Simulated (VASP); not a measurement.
# CdPd (P4/mmm) in VASP: single point with r2SCAN

Aim: the single point of CdPd with r2SCAN.

Everything below comes from runs of VASP 6.6.1. Logs are shortened: lines on timing, memory, paths and dates and some standing lists are left out, and cuts for length are marked.

## (1) The cell of the first run

The structure is tetragonal, space group P4/mmm (No. 123). The conventional cell has a = 3.038 Å, b = 3.038 Å, c = 3.661 Å, α = 90.00°, β = 90.00°, γ = 90.00°. Cd (site symmetry 4/mmm) has 8 Pd at 2.82 Å and 6 Cd at 3.04 to 3.66 Å within 3.7 Å. Pd (site symmetry 4/mmm) has 8 Cd at 2.82 Å and 6 Pd at 3.04 to 3.66 Å within 3.7 Å.

## (2) Single point, r2SCAN

The input, POSCAR:

```
CdPd
1.0
    3.0381770978      0.0000000000      0.0000000000
    0.0000000000      3.0381770978      0.0000000000
    0.0000000000      0.0000000000      3.6614026795
Cd Pd
1 1
Direct
    0.0000000000      0.0000000000      0.0000000000
    0.5000000000      0.5000000000      0.5000000000
```

The input, INCAR.step1:

```
SYSTEM = CdPd
PREC     = Accurate       ! precision mode
ENCUT    = 600            ! plane-wave cutoff, eV
ISMEAR   = 0              ! smearing method
SIGMA    = 0.1            ! smearing width, eV
LREAL    = .False.        ! projectors in reciprocal space
LASPH    = .True.         ! aspherical terms in the spheres
NELM     = 120            ! most SCF steps
NBANDS   = 26             ! bands
GGA      = PE             ! functional
ALGO     = Normal         ! electronic algorithm
EDIFF    = 1E-5           ! SCF threshold, eV
LWAVE    = .True.         ! write WAVECAR
LCHARG   = .False.        ! write CHGCAR
GGA_COMPAT= .False.
```

The input, INCAR.step2:

```
SYSTEM = CdPd
PREC     = Accurate       ! precision mode
ENCUT    = 600            ! plane-wave cutoff, eV
EDIFF    = 1E-6           ! SCF threshold, eV
ISMEAR   = 0              ! smearing method
SIGMA    = 0.1            ! smearing width, eV
LREAL    = .False.        ! projectors in reciprocal space
LASPH    = .True.         ! aspherical terms in the spheres
NELM     = 120            ! most SCF steps
ALGO     = Normal         ! electronic algorithm
ISIF     = 2              ! what is computed and relaxed
LWAVE    = .False.        ! write WAVECAR
LCHARG   = .False.        ! write CHGCAR
METAGGA  = R2SCAN         ! meta-GGA
LMIXTAU  = .True.       
NBANDS   = 26             ! bands
ISTART   = 1            
GGA_COMPAT= .False.
```

The input, KPOINTS:

```
Automatic mesh
0
Gamma
  14 14 12
  0 0 0
```

Potentials or basis: VASP PAW PBE potentials, release 64 (Cd_sv_GW, Pd_sv_GW).

Command:

```console
$ cat potpaw_PBE.64/Cd_sv_GW/POTCAR potpaw_PBE.64/Pd_sv_GW/POTCAR > POTCAR
$ cp INCAR.step1 INCAR
$ mpirun -np 1 vasp_std > vasp.out
$ cp INCAR.step2 INCAR
$ mpirun -np 1 vasp_std > vasp.out
```

OUTCAR:

```text
SYSTEM = CdPd
   PREC = Accurate
   ENCUT = 600
   EDIFF = 1E-6
   ISMEAR = 0
   LREAL = .False.
   LASPH = .True.
   NELM = 120
   ISIF = 2
   METAGGA = R2SCAN
   ISTART = 1

 ion  position               nearest neighbor table
   1  0.000  0.000  0.000-
   2  0.500  0.500  0.500-

  LATTYP: Found a simple tetragonal cell.
 ALAT       =     3.0381770978
 C/A-ratio  =     1.2051314198

  Lattice vectors:

 A1 = (   3.0381770978,   0.0000000000,   0.0000000000)
 A2 = (   0.0000000000,   3.0381770978,   0.0000000000)
 A3 = (   0.0000000000,   0.0000000000,   3.6614026795)

Analysis of symmetry for initial positions (statically):
=====================================================================
 Subroutine PRICEL returns:
 Original cell was already a primitive cell.

 Routine SETGRP: Setting up the symmetry group for a
 simple tetragonal supercell.

 Subroutine GETGRP returns: Found 16 space group operations
 (whereof 16 operations were pure point group operations)
 out of a pool of 16 trial point group operations.

The static configuration has the point symmetry D_4h.

Analysis of symmetry for dynamics (positions and initial velocities):
=====================================================================
 Subroutine PRICEL returns:
 Original cell was already a primitive cell.

 Routine SETGRP: Setting up the symmetry group for a
 simple tetragonal supercell.

 Subroutine GETGRP returns: Found 16 space group operations
 (whereof 16 operations were pure point group operations)
 out of a pool of 16 trial point group operations.

The dynamic configuration has the point symmetry D_4h.

 Subroutine INISYM returns: Found 16 space group operations
 (whereof 16 operations are pure point group operations),
 and found     1 'primitive' translations

----------------------------------------------------------------------------------------

                                     Primitive cell

  volume of cell :      33.7967

  direct lattice vectors                    reciprocal lattice vectors
     3.038177098  0.000000000  0.000000000     0.329144736  0.000000000  0.000000000
     0.000000000  3.038177098  0.000000000     0.000000000  0.329144736  0.000000000
     0.000000000  0.000000000  3.661402680     0.000000000  0.000000000  0.273119372

  length of vectors
     3.038177098  3.038177098  3.661402680     0.329144736  0.329144736  0.273119372

  position of ions in fractional coordinates (direct lattice)
     0.000000000  0.000000000  0.000000000
     0.500000000  0.500000000  0.500000000

  ion indices of the primitive-cell ions
   primitive index   ion index
                 1           1
                 2           2

----------------------------------------------------------------------------------------

 KPOINTS: Automatic mesh

Automatic generation of k-mesh.
 Grid dimensions read from file:
 generate k-points for:   14   14   12

 Generating k-lattice:

  Cartesian coordinates                     Fractional coordinates (reciprocal lattice)
     0.023510338  0.000000000  0.000000000     0.071428571  0.000000000  0.000000000
     0.000000000  0.023510338  0.000000000     0.000000000  0.071428571  0.000000000
     0.000000000  0.000000000  0.022759948     0.000000000  0.000000000  0.083333333

  Length of vectors
     0.023510338  0.023510338  0.022759948

  Shift w.r.t. Gamma in fractional coordinates (k-lattice)
     0.000000000  0.000000000  0.000000000

 Subroutine IBZKPT returns following result:
 ===========================================

 Found    252 irreducible k-points:

 Following reciprocal coordinates:
            Coordinates               Weight
  0.000000  0.000000  0.000000      1.000000
  0.071429  0.000000  0.000000      4.000000
  0.142857  0.000000  0.000000      4.000000
  0.214286  0.000000  0.000000      4.000000
  0.285714  0.000000  0.000000      4.000000
  0.357143  0.000000  0.000000      4.000000
[... 16 lines left out ...]
  0.285714  0.214286  0.000000      8.000000
  0.357143  0.214286  0.000000      8.000000
 [... further k-points ...]
   k-points           NKPTS =    252   k-points in BZ     NKDIM =    252   number of bands    NBANDS=     26
   number of dos      NEDOS =    301   number of ions     NIONS =      2
   total plane-waves  NPLWV =  17280
   dimension x,y,z NGX =    24 NGY =   24 NGZ =   30
   dimension x,y,z NGXF=    48 NGYF=   48 NGZF=   60
   ions per type =               1   1
   NGX,Y,Z   is equivalent  to a cutoff of  13.13, 13.13, 13.62 a.u.
   NGXF,Y,Z  is equivalent  to a cutoff of  26.27, 26.27, 27.24 a.u.
 SYSTEM =  CdPd
   PREC   = accura    normal or accurate (medium, high low for compatibility)
   ISTART =      1    job   : 0-new  1-cont  2-samecut
   ICHARG =      0    charge: 1-file 2-atom 10-const
   ISPIN  =      1    spin polarized calculation?
   LNONCOLLINEAR =      F non collinear calculations
   LSORBIT =      F    spin-orbit coupling
   LASPH  =      T    aspherical Exc in radial PAW
   ENCUT  =  600.0 eV  44.10 Ry    6.64 a.u.   6.07  6.07  7.31*2*pi/ulx,y,z
   NELM   =    120;   NELMIN=  2; NELMDL=  0     # of ELM steps
   EDIFF  = 0.1E-05   stopping-criterion for ELM
   LREAL  =      F    real-space projection
   EDIFFG = 0.1E-04   stopping-criterion for IOM
   NSW    =      0    number of steps for IOM
   IBRION =     -1    ionic relax: 0-MD 1-quasi-New 2-CG
   NFREE  =      0    steps in history (QN), initial steepest desc. (CG)
   ISIF   =      2    stress and relaxation
   ISYM   =      2    0-nonsym 1-usesym 2-fastsym
   POTIM  = 0.5000    time-step for ionic-motion
   TEBEG  =    0.0;   TEEND  =   0.0 temperature during run
   PSTRESS=    0.0 pullay stress
   NELECT =      38.0000    total number of electrons
   NUPDOWN=      -1.0000    fix difference up-down
   EMIN   =  10.00;   EMAX   =-10.00  energy-range for DOS
   EFERMI =   0.00;   METHOD = LEGACY
   ISMEAR =     0;   SIGMA  =   0.10  broadening in eV -4-tet -1-fermi 0-gaus
   EFERMI_NEDOS =   21; number of points for ismear=-14 and -15
   IALGO  =     38    algorithm
   IMIX   =      4    mixing-type and parameters
     AMIX     =   0.40;   BMIX     =  1.00
     AMIX_MAG =   1.60;   BMIX_MAG =  1.00
  volume/ion in A,a.u.               =      16.90       114.04
  Fermi-wavevector in a.u.,A,eV,Ry     =   1.702334  3.216945 39.428888  2.897942
  Thomas-Fermi vector in A             =   2.782123
   LORBIT       =      0    0 simple, 1 ext, 2 COOP (PROOUT), +10 PAW based schemes
   METAGGA = R2SCAN    functional components
   LHFCALC =     F    Hartree Fock is set to
   AEXX    =    0.0000 exact exchange contribution
   IVDW    =     0    specifies the selected vdW correction
   LEPSILON=     F    determine dielectric tensor
   LRPA    =     F    only Hartree local field effects (RPA)
 non-spin polarized calculation
 Gauss-broadening in eV      SIGMA  =   0.10
  energy-cutoff  :      600.00
  volume of cell :       33.80
 maximum number of plane-waves:      1168
   NGX = 13   NGY = 13   NGZ = 15

 number of electron      37.9999992 magnetization

 Free energy of the ion-electron system (eV)
  ---------------------------------------------------
  ext. energy  EPLUGINS =         0.00000000
  ---------------------------------------------------
  free energy    TOTEN  =       -42.53303339 eV

  energy without entropy =      -42.53059345  energy(sigma->0) =      -42.53181342

 E-fermi :   7.9392     XC(G=0): -13.5406

 val. band max:        7.9390845958   @ k =   0.2857   0.1429   0.4167
 cond. band min:       7.9504040496   @ k =   0.5000   0.0714   0.2500
 fundamental gap:      0.0113194538
 Fermi energy:         7.9392204812

 k-point     1 :       0.0000    0.0000    0.0000
  band No.  band energies     occupation
      1     -97.7218      2.00000
      2     -78.7720      2.00000
      3     -57.8615      2.00000
      4     -57.8615      2.00000
      5     -57.8342      2.00000
      6     -43.7263      2.00000
[... 18 lines left out ...]
     25      23.2618      0.00000
     26      24.1202      0.00000

 k-point     2 :       0.0714    0.0000    0.0000
  band No.  band energies     occupation
      1     -97.7218      2.00000
      2     -78.7717      2.00000
      3     -57.8630      2.00000
      4     -57.8614      2.00000
      5     -57.8341      2.00000
      6     -43.7260      2.00000
[... 18 lines left out ...]
     25      23.9834      0.00000
     26      24.1790      0.00000

 k-point     3 :       0.1429    0.0000    0.0000
  band No.  band energies     occupation
      1     -97.7215      2.00000
      2     -78.7710      2.00000
      3     -57.8670      2.00000
      4     -57.8611      2.00000
      5     -57.8337      2.00000
      6     -43.7252      2.00000
[... 18 lines left out ...]
     25      24.2501      0.00000
     26      25.6797      0.00000

 k-point     4 :       0.2143    0.0000    0.0000
  band No.  band energies     occupation
      1     -97.7212      2.00000
      2     -78.7700      2.00000
      3     -57.8728      2.00000
      4     -57.8607      2.00000
      5     -57.8333      2.00000
      6     -43.7240      2.00000
[... 18 lines left out ...]
     25      23.9585      0.00000
     26      24.2894      0.00000

 k-point     5 :       0.2857    0.0000    0.0000
  band No.  band energies     occupation
      1     -97.7209      2.00000
      2     -78.7689      2.00000
      3     -57.8793      2.00000
      4     -57.8602      2.00000
      5     -57.8328      2.00000
      6     -43.7227      2.00000
[... 18 lines left out ...]
     25      22.9932      0.00000
     26      23.5338      0.00000

 k-point     6 :       0.3571    0.0000    0.0000
  band No.  band energies     occupation
      1     -97.7205      2.00000
      2     -78.7679      2.00000
      3     -57.8852      2.00000
      4     -57.8597      2.00000
      5     -57.8322      2.00000
      6     -43.7214      2.00000
[... 427 lines left out ...]
 k-point    21 :       0.5000    0.1429    0.0000
  band No.  band energies     occupation
      1     -97.7199      2.00000
      2     -78.7660      2.00000
      3     -57.8902      2.00000
      4     -57.8648      2.00000
      5     -57.8311      2.00000
      6     -43.7269      2.00000
[... 18 lines left out ...]
     25      19.2790      0.00000
     26      20.6208      0.00000

 k-point    22 :       0.2143    0.2143    0.0000
  band No.  band energies     occupation
      1     -97.7206      2.00000
      2     -78.7681      2.00000
      3     -57.8721      2.00000
      4     -57.8719      2.00000
      5     -57.8323      2.00000
      6     -43.7215      2.00000
[... 18 lines left out ...]
     25      23.7673      0.00000
     26      24.8936      0.00000

 k-point    23 :       0.2857    0.2143    0.0000
  band No.  band energies     occupation
      1     -97.7202      2.00000
      2     -78.7670      2.00000
      3     -57.8786      2.00000
      4     -57.8716      2.00000
      5     -57.8317      2.00000
      6     -43.7199      2.00000
[... 18 lines left out ...]
     25      22.7170      0.00000
     26      23.4215      0.00000

 k-point    24 :       0.3571    0.2143    0.0000
  band No.  band energies     occupation
      1     -97.7199      2.00000
      2     -78.7660      2.00000
      3     -57.8844      2.00000
      4     -57.8711      2.00000
      5     -57.8312      2.00000
      6     -43.7186      2.00000
[... 18 lines left out ...]
     25      21.5207      0.00000
     26      21.9117      0.00000

 [... further k-points ...]

------------------------ aborting loop because EDIFF is reached ----------------------------------------

  FORCE on cell =-STRESS in cart. coord.  units (eV):
  Direction    XX          YY          ZZ          XY          YZ          ZX
  --------------------------------------------------------------------------------------
  -------------------------------------------------------------------------------------
  Total       -0.1879402     -0.1879402     -0.1842319      0.0000000      0.0000000      0.0000000
  in kB       -8.9095682     -8.9095682     -8.7337686      0.0000000      0.0000000      0.0000000
  external PRESSURE =      -8.8509683 kB  Pullay stress =       0.0000000 kB

 VOLUME and BASIS-vectors are now :
 -----------------------------------------------------------------------------
  energy-cutoff  :      600.00
  volume of cell :       33.80
      direct lattice vectors                 reciprocal lattice vectors
     3.038177098  0.000000000  0.000000000     0.329144736  0.000000000  0.000000000
     0.000000000  3.038177098  0.000000000     0.000000000  0.329144736  0.000000000
     0.000000000  0.000000000  3.661402680     0.000000000  0.000000000  0.273119372

 POSITION                                       TOTAL-FORCE (eV/Angst)
 -----------------------------------------------------------------------------------
      0.00000      0.00000      0.00000         0.000000      0.000000      0.000000
      1.51909      1.51909      1.83070         0.000000      0.000000      0.000000
 -----------------------------------------------------------------------------------
    total drift:                                0.000000      0.000000     -0.000000

  FREE ENERGIE OF THE ION-ELECTRON SYSTEM (eV)
  ---------------------------------------------------
  free  energy   TOTEN  =       -42.5330333856 eV

  energy  without entropy=      -42.5305934461  energy(sigma->0) =      -42.53181342
```

It took 3.8 min on 1 thread of Intel Xeon 6975P-C (Granite Rapids), shared host; peak memory 0.47 GiB.

What came out:

* Free energy: -42.5330 eV
* Pressure: -0.9 GPa
* Band gap on the k mesh: zero (bands 19 and 20 overlap by 5.97 eV)

Caveat: the PAW data sets were made with another functional, which shifts forces and pressure a little.
